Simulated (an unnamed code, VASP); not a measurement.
# Cross-check of ZnCr2S4 (Kalininite) between VASP and the unnamed code, part 2 of 2

Aim: how closely do two programs agree when they are given the same cell, functional and k mesh?

VASP 6.6.1 and the unnamed code.

So far: Starting point; VASP: single point, PBE, DFT+U.

In doubt: warnings of the run leave room for a lower electronic state, so energies may not be the lowest and differences between runs may mislead.

### Step 3. The unnamed code: single point, PBE, DFT+U

Level of this step: the unnamed code beside VASP: Kohn-Sham DFT, plane waves, PBE, DFT+U (unnamed code).

The unnamed code runs on its default PAW (the set named soft_2) files.

The same cell, functional, mesh and smearing now go to the unnamed code, which takes its cutoff from its data sets.

The input, input.yaml:

```yaml
crystal:
  lattice:
    - [0.0, 4.993, 4.993]
    - [4.993, 0.0, 4.993]
    - [4.993, 4.993, 0.0]
  atoms:
    - { symbol: Zn, position: [0.0, 0.0, 0.0] }
    - { symbol: Zn, position: [0.25, 0.25, 0.25] }
    - { symbol: Cr, position: [0.625, 0.625, 0.625], spin: 3.0 }
    - { symbol: Cr, position: [0.125, 0.625, 0.625], spin: 3.0 }
    - { symbol: Cr, position: [0.625, 0.625, 0.125], spin: -3.0 }
    - { symbol: Cr, position: [0.625, 0.125, 0.625], spin: -3.0 }
    - { symbol: S, position: [0.3842, 0.3842, 0.3842] }
    - { symbol: S, position: [0.4026, 0.8658, 0.8658] }
    - { symbol: S, position: [0.3842, 0.3842, 0.8474] }
    - { symbol: S, position: [0.8658, 0.4026, 0.8658] }
    - { symbol: S, position: [0.8474, 0.3842, 0.3842] }
    - { symbol: S, position: [0.8658, 0.8658, 0.8658] }
    - { symbol: S, position: [0.3842, 0.8474, 0.3842] }
    - { symbol: S, position: [0.8658, 0.8658, 0.4026] }
hamiltonian:
  xc: pbe
  pseudopotentials: { kind: paw }
  hubbard: { sites: [{ species: Cr, l: d, u_eff: 3.5 }] }
magnetization:
  spin_polarized: true
kpoints:
  mp_grid: { grid: [4, 4, 4] }
scf:
  occupations: { method: fermi_dirac, width: 0.1 }
  n_extra_bands: 15
output:
  forces: true
  stress: true
  eigenvalues: true
```

The run is started by

```
$ dft run input.yaml --threads 4 --pin off --max-ram 9216MiB --backend cpu --events-out ev --progress --plain --runs-dir out
```

Numbers of over 12 decimals in the logs are rounded to 6 here.

What it wrote:

```text
Zn: projections on atomic orbitals take those of the free atom [Ar] 3d10 4s2, of charge +0.00 (hamiltonian.pseudopotentials.projection_atoms); the dataset's partial waves leave at most 6.8e-7 of an orbital's norm unspanned inside its sphere
Cr: projections on atomic orbitals take those of the free atom [Ne] 3s2 3p6 3d5 4s1, of charge +0.00 (hamiltonian.pseudopotentials.projection_atoms); the dataset's partial waves leave at most 7.0e-7 of an orbital's norm unspanned inside its sphere
S: projections on atomic orbitals take those of the free atom [Ne] 3s2 3p4, of charge +0.00 (hamiltonian.pseudopotentials.projection_atoms); the dataset's partial waves leave at most 1.6e-7 of an orbital's norm unspanned inside its sphere
scf.n_extra_bands = 15 over 64 filled bands (N_el = 128.0): the run solves 79 bands
Engine: dft, x86_64-unknown-linux-gnu
Pseudopotentials: kind: paw
Pseudopotential: Zn, paw, valence charge 12, recommended cutoff 420 eV (normal), Zn.paw
Pseudopotential: Cr, paw, valence charge 14, recommended cutoff 420 eV (normal), Cr.paw
Pseudopotential: S, paw, valence charge 6, recommended cutoff 420 eV (normal), S.paw
Functional definition: PBE
  parameter kappa = 0.804
  parameter beta = 0.066725
  exchange = pbe_x(kappa = kappa, mu = beta*pi^2/3)
  correlation = pbe_c(beta = beta)
Crystal: 14 atoms, lattice volume = 248.951 Å³
Basis set: ecut = 420 eV, 4909 PW (Γ), exchange–correlation on 96×96×96 points (8 copies of the dense FFT grid, shifted against one another)
Bands: 79, of which v1, the nominal top of the filled ones, is band 64 counted from 1 (63 counted from 0)
Symmetry: 8 space group operations
Space group: Imma (ITA 74), of the structure as read, at distance tolerance 6.3e-5 Å
Magnetic group: BNS 141.555 (UNI 1215), of the structure as read, at distance tolerance 6.3e-5 Å
k-points: 18 of 64
Non-local potential: Zn, projectors of the file, l = 0: 2, l = 1: 2, l = 2: 3, l = 3: 1
Non-local potential: Cr, projectors of the file, l = 0: 3, l = 1: 2, l = 2: 3, l = 3: 1
Non-local potential: S, projectors of the file, l = 0: 2, l = 1: 2, l = 2: 2
PAW form: soft (Blöchl's): semilocal exchange-correlation on the pseudo side does not see the compensation charge
PAW one-centre angular grid: Zn, 590 points (default); XC on 64 Gauss nodes
PAW one-centre angular grid: Cr, 590 points (default); XC on 64 Gauss nodes
PAW one-centre angular grid: S, 110 points (default); XC on 64 Gauss nodes
Initial density: superposition of atomic densities (chi_scale 0.1, normalization cell, long waves kept (reshape's long-wave potential 0.01 eV rms))
Starting moments: Σ|m| = 12 μB on 4 of 14 sites
Starting magnetic order: altermagnet, d-wave, planar spin-momentum locking; spin-degenerate planes through Γ normal to [1 -1 1], [1 1 -1] of the run's lattice
Initial wavefunctions: pseudopotential atomic-orbital guess
Functional: x = pbe(κ = 0.804, μ = 0.219515), c = pbe(β = 0.066725)
SCF iter   1: F=—  HF=-27364.933109 eV  |F-HF|=—  |Δ(HF+E_count)|=         —  Δρ=3.13e-2 (↑3.13e-2 ↓3.13e-2)  dr2=5.70e0  dr2_m=8.70e-1  M=0.000 μB ∫|m|=14.288 μB  β_m=1.00  ethr=3.10e-3  ⟨swp⟩=6.3  Hψ=10561  notcnv=0
preconditioner: auto → Resta (q_TF=auto, 2.442 Å⁻¹)  ε∞=8.6  [insulator: Δε(μ)=0.582 eV  Ē_g=8.371 eV  σ=0.100 eV  W_gap=0.90  n_scr=58 (ndim 8)  ℏωp=23.1 eV  f_vac=0.000  D(μ)=0.20/eV (n_scr^D=0)  ε∞_Penn≈8.6]
spin=Collinear: Resta preconditioning applied to the charge; magnetization (m = ρ↑ − ρ↓) channel mixes plain (no charge-response kernel on spin).
SCF iter   2: F=—  HF=-27366.909104 eV  |F-HF|=—  |Δ(HF+E_count)|=    1.98e0  Δρ=1.52e-2 (↑1.52e-2 ↓1.52e-2)  dr2=2.24e0  dr2_m=4.36e-2  M=-0.000 μB ∫|m|=15.022 μB  β_m=1.00  ethr=3.10e-3  ⟨swp⟩=2.0  Hψ=5682  notcnv=0  defer=78
SCF iter   3: F=—  HF=-27367.199213 eV  |F-HF|=—  |Δ(HF+E_count)|=   2.90e-1  Δρ=7.29e-3 (↑7.29e-3 ↓7.29e-3)  dr2=5.87e-1  dr2_m=3.69e-3  M=0.000 μB ∫|m|=15.131 μB  β_m=1.00  ethr=1.75e-3  ⟨swp⟩=2.2  Hψ=3898  notcnv=0  defer=78
SCF iter   4: F=—  HF=-27367.480647 eV  |F-HF|=—  |Δ(HF+E_count)|=   2.81e-1  Δρ=2.34e-3 (↑2.34e-3 ↓2.34e-3)  dr2=4.64e-2  dr2_m=2.05e-3  M=0.000 μB ∫|m|=15.017 μB  β_m=0.30  ethr=4.59e-4  ⟨swp⟩=2.2  Hψ=4382  notcnv=0  defer=78
SCF iter   5: F=—  HF=-27367.720166 eV  |F-HF|=—  |Δ(HF+E_count)|=   2.40e-1  Δρ=1.67e-3 (↑1.67e-3 ↓1.67e-3)  dr2=1.62e-2  dr2_m=2.69e-3  M=-0.000 μB ∫|m|=14.923 μB  β_m=0.30  ethr=3.63e-5  ⟨swp⟩=2.2  Hψ=4125  notcnv=0  defer=74
SCF iter   6: F=—  HF=-27367.857746 eV  |F-HF|=—  |Δ(HF+E_count)|=   1.38e-1  Δρ=1.43e-3 (↑1.43e-3 ↓1.43e-3)  dr2=2.92e-3  dr2_m=3.89e-3  M=-0.000 μB ∫|m|=14.825 μB  β_m=0.30  ethr=1.26e-5  ⟨swp⟩=2.1  Hψ=4434  notcnv=0  defer=72
SCF iter   7: F=—  HF=-27367.934722 eV  |F-HF|=—  |Δ(HF+E_count)|=   7.70e-2  Δρ=2.05e-3 (↑2.05e-3 ↓2.05e-3)  dr2=9.15e-3  dr2_m=7.91e-3  M=0.000 μB ∫|m|=14.708 μB  β_m=0.30  ethr=2.28e-6  ⟨swp⟩=2.0  Hψ=4996  notcnv=0  defer=72
SCF iter   8: F=—  HF=-27367.978611 eV  |F-HF|=—  |Δ(HF+E_count)|=   4.39e-2  Δρ=1.59e-3 (↑1.59e-3 ↓1.59e-3)  dr2=4.43e-4  dr2_m=5.72e-3  M=0.000 μB ∫|m|=14.645 μB  β_m=0.30  ethr=2.28e-6  ⟨swp⟩=2.0  Hψ=5022  notcnv=0  defer=72
[...]
SCF iter  15: F=—  HF=-27368.046730 eV  |F-HF|=—  |Δ(HF+E_count)|=   1.36e-3  Δρ=9.16e-4 (↑9.16e-4 ↓9.16e-4)  dr2=2.84e-4  dr2_m=1.86e-3  M=0.000 μB ∫|m|=14.316 μB  β_m=0.30  ethr=2.28e-7  ⟨swp⟩=2.1  Hψ=5214  notcnv=0  defer=66
Mixer restart at iter 15: flushing history
spin-set hold released at iteration 15 (site moments' squared step at or under half its running peak, from the soft ceiling on): the magnetisation degrees of freedom join the quasi-Newton model from the next iteration; the mixer history was flushed
SCF iter  16: F=—  HF=-27368.048252 eV  |F-HF|=—  |Δ(HF+E_count)|=   1.52e-3  Δρ=7.81e-4 (↑7.81e-4 ↓7.81e-4)  dr2=1.14e-4  dr2_m=1.37e-3  M=0.000 μB ∫|m|=14.292 μB  β_m=0.46  ethr=2.22e-7  ⟨swp⟩=2.1  Hψ=3966  notcnv=0  defer=62
SCF iter  17: F=—  HF=-27368.051555 eV  |F-HF|=—  |Δ(HF+E_count)|=   3.30e-3  Δρ=4.63e-4 (↑4.63e-4 ↓4.63e-4)  dr2=4.02e-4  dr2_m=4.13e-4  M=-0.000 μB ∫|m|=14.199 μB  β_m=0.56  ethr=8.94e-8  ⟨swp⟩=2.8  Hψ=5384  notcnv=0  defer=62
SCF iter  18: F=—  HF=-27368.052103 eV  |F-HF|=—  |Δ(HF+E_count)|=   5.48e-4  Δρ=6.20e-5 (↑6.20e-5 ↓6.20e-5)  dr2=3.16e-5  dr2_m=1.53e-6  M=0.000 μB ∫|m|=14.136 μB  β_m=0.74  ethr=8.94e-8  ⟨swp⟩=2.8  Hψ=5415  notcnv=0  defer=54
SCF iter  19: F=—  HF=-27368.052136 eV  |F-HF|=—  |Δ(HF+E_count)|=   3.27e-5  Δρ=2.30e-5 (↑2.30e-5 ↓2.30e-5)  dr2=6.85e-6  dr2_m=9.58e-8  M=0.000 μB ∫|m|=14.137 μB  β_m=0.87  ethr=2.47e-8  ⟨swp⟩=2.0  Hψ=3844  notcnv=0  defer=62
SCF iter  20: F=—  HF=-27368.052138 eV  |F-HF|=—  |Δ(HF+E_count)|=   1.95e-6  Δρ=9.32e-6 (↑9.32e-6 ↓9.32e-6)  dr2=7.18e-7  dr2_m=1.62e-8  M=-0.000 μB ∫|m|=14.138 μB  β_m=0.73  ethr=5.35e-9  ⟨swp⟩=2.0  Hψ=4217  notcnv=0  defer=62
SCF iter  21: F=-27368.052138 eV  HF=-27368.052138 eV  |F-HF|=1.30e-7  |Δ(HF+E_count)|=   2.03e-7  Δρ=3.57e-6 (↑3.57e-6 ↓3.57e-6)  dr2=7.52e-8  dr2_m=3.57e-9  M=0.000 μB ∫|m|=14.137 μB  ethr=7.81e-11  ⟨swp⟩=9.3  Hψ=11265  notcnv=0
SCF 1 converged in 21 iterations: F = -27368.052138 eV  dr2 = 7.52e-8
  greatest PAW one-centre occupation: 1.000 electrons in one spin orbital (limit 2), on the Cr atom at site 3 (counted from 0), in its partial waves of l = 0
WARN: an SCF from ferromagnetic starting moments (0.00, 0.00, -3.07, -3.07, -3.07, -3.07, 0.00, 0.00, 0.00, 0.00, 0.00, 0.00, 0.00, 0.00 Bohr magnetons, atom by atom) was not made, by what the run has read of turns of its moments that order reads lower: the deck asks for what bars it, or types moments that do (magnetization.spin_polarized, in the input reference, names some of the keys), or the run goes by scf.lower_state_search: light, the default, which as a rule tries one only behind a close that has lost an order of both signs, or on which an open d or half-filled 4f shell of a PAW file has lost a moment that was set nearer to Hund's than to what is left; [rest of the remark cut]
SCF converged after 21 iterations
Magnetization: 0.0000 μB (64.0000 up, 64.0000 down)
Absolute magnetization: 14.1439 μB (∫|ρ↑−ρ↓|, with the PAW one-centre terms)
Spin contamination: 6.4195 ħ² per cell (⟨S²⟩ above its minimum at these occupations)
Per-site moments (μB) at R_I (Å): [(1.4172721515439345e-10, 0.957478), (1.4172734115615595e-10, 0.957478), (2.850767, 0.993356), (2.850767, 0.993356), (-2.850767, 0.993356), (-2.850767, 0.993356), (0.038467, 0.957478), (0.038467, 0.957478), (-0.038467, 0.957478), (-0.038467, 0.957478), (0.038467, 0.957478), (0.038467, 0.957478), (-0.038467, 0.957478), (-0.038467, 0.957478)]
Free energy (F): -27368.052138 eV
Harris-Foulkes:  -27368.052138 eV  (|F-HF|=1.30e-7)
Internal energy: -27368.050791 eV  (E = F + TS)
E sigma→0 (E₀):  -27368.051464 eV
Entropy (-TS):   -0.001346 eV (-0.096 meV/atom)
Fermi energy:    8.670967 eV
--- Per-component energies (eV) ---
  E_band       = -1044.092084
  E_kinetic    = 2487.541970
  E_local      = -12636.201900  (includes V_loc(G=0)·N_el)
  E_nonlocal   = 1779.807218
  E_hartree    = 5326.855968
  E_xc         = -1609.501617
  E_vxc        = -1515.196085  (∫ρ·V_xc dr)
  E_hubbard    = 7.686880  (on-site DFT+U / exact-exchange correction)
  E_vhub       = -17.328616  (the Hubbard potential's part of the band-sum identity)
  E_paw        = -13244.891171  (= ΣΔE_a)
  E_vpaw       = -1796.395363  (= ΣTr[D̂ρ^β])
  E_aug_tail   = 0.000830  (compensation charges beyond the density's cutoff)
  E_ewald      = -9479.348970
  E_smearing   = -0.001346  (= −TS)
  E_closure    = 0.000000  (closes the sum)
  Σ components = -27368.052138   (vs F -27368.052138, Δ=0.00e0)
--- Forces (eV/Å), atoms counted from 1 ---
  atom   1  Zn    -0.00000003     0.00000000    -0.00000000
  atom   2  Zn     0.00000003    -0.00000000     0.00000000
  atom   3  Cr     0.00000000     0.00000000     0.00000000
  atom   4  Cr     0.00000000    -0.00000000     0.00000000
  atom   5  Cr     0.00000000     0.00000000    -0.00000000
  atom   6  Cr     0.00000000     0.00000000    -0.00000000
  atom   7  S     -0.09267762    -0.05573784    -0.05573784
  atom   8  S      0.09267762    -0.05573784    -0.05573784
  atom   9  S      0.09267763     0.05573782    -0.05573782
  atom  10  S     -0.09267763     0.05573782    -0.05573782
  atom  11  S     -0.09267762     0.05573784     0.05573784
  atom  12  S      0.09267762     0.05573784     0.05573784
  atom  13  S      0.09267763    -0.05573782     0.05573782
  atom  14  S     -0.09267763    -0.05573782     0.05573782
  max |Σ_I F_I| component: 1.39e-17 eV/Å
--- Stress (GPa, compression-positive) ---
        3.882998       0.000000      -0.000000
       -0.000000       3.662186      -0.000000
       -0.000000      -0.000000       3.662186
  P = ⅓ Tr σ = 3.7358 GPa (37.358 kbar)
--- Band table (eV; the first three rows and the last of 36) ---
  k-point 0 ↑: bands = [... 60 lower, 6.7560, 8.0866, 8.0879, 8.0904, 10.2309, 10.2451, 10.3774, 10.4571, ... 11 higher]
  k-point 1 ↑: bands = [... 60 lower, 6.9050, 7.2768, 7.9045, 7.9407, 9.9562, 10.1534, 10.2407, 10.3331, ... 11 higher]
  k-point 2 ↑: bands = [... 60 lower, 7.0727, 7.2656, 7.5803, 7.5914, 9.7034, 10.0205, 10.0936, 10.2986, ... 11 higher]
  k-point 17 ↓: bands = [... 60 lower, 7.0746, 7.0746, 7.2587, 7.2587, 9.5978, 9.5978, 10.0851, 10.0851, ... 11 higher]
Occupation matrices written to <dir>
```

Wall time 38 s (4 threads of Intel Xeon Platinum 8375C at 2.90GHz (Ice Lake), shared host); peak memory 1.3 GiB.

The run ends at a pressure of 3.74 GPa, with forces up to 0.12 eV/Å.

### Step 4. Side by side

Known differences besides the PAW data sets themselves: U acts on the PAW sphere in VASP and on atomic orbitals in the unnamed code, so only states and trends compare; the data sets hold 128 valence electrons in the unnamed code (default PAW (the set named soft_2) files) and 120 in VASP; the cutoff is 420 eV in the unnamed code and 350 eV in VASP (PREC = Normal); site moments are counted in spheres of each program's own size. Total energies have different zeros and are not compared.

Compared:

```csv
quantity,unnamed code,VASP,difference
pressure (GPa),3.74,4.07,-0.34
gap on the k mesh (eV),1.149,1.342,-0.193
moment on Cr4 (μB),2.85,3.04,-0.18
moment on Cr3 (μB),2.85,3.04,-0.18
moment on Cr6 (μB),-2.85,-3.04,+0.18
moment on Cr5 (μB),-2.85,-3.04,+0.18
```

Forces on 10 of the 14 atoms, picked by the larger force of the two programs (eV/Å; atoms numbered as in POSCAR):

```csv
atom,"unnamed code x, y, z","VASP x, y, z"
Zn1,"0.000, 0.000, 0.000","0.000, 0.000, 0.000"
Zn2,"0.000, 0.000, 0.000","0.000, 0.000, 0.000"
S7,"-0.093, -0.056, -0.056","-0.142, -0.112, -0.112"
S8,"0.093, -0.056, -0.056","0.142, -0.112, -0.112"
S9,"0.093, 0.056, -0.056","0.142, 0.112, -0.112"
S10,"-0.093, 0.056, -0.056","-0.142, 0.112, -0.112"
S11,"-0.093, 0.056, 0.056","-0.142, 0.112, 0.112"
S12,"0.093, 0.056, 0.056","0.142, 0.112, 0.112"
S13,"0.093, -0.056, 0.056","0.142, -0.112, 0.112"
S14,"-0.093, -0.056, 0.056","-0.142, -0.112, 0.112"
```

The forces differ by 41 meV/Å r.m.s., which is 43.9 % of the r.m.s. force of 0.09 eV/Å (both taken over all components).

### Step 5. What came out

| Quantity | Value |
| --- | --- |
| difference in moment on Cr4 (single point, PBE, DFT+U) | -0.18 μB |

**Reading.** The difference in moment on Cr4 is -0.18 μB (single point, PBE, DFT+U). How closely two codes agree says nothing of how well the functional describes the real material.

[Lines on the potential files, build, host, timing and source positions are cut from VASP's logs without a mark.]

[Logs are printed without paths, hosts, clocks, repeated set-up lines and the standing remarks that a program may print on its own settings, such as how far it seeks lower states.]

[Hosts, paths, dates, database ids (printed as entryN), source tags and the programs' standing remarks are cut or masked in the printed files.]
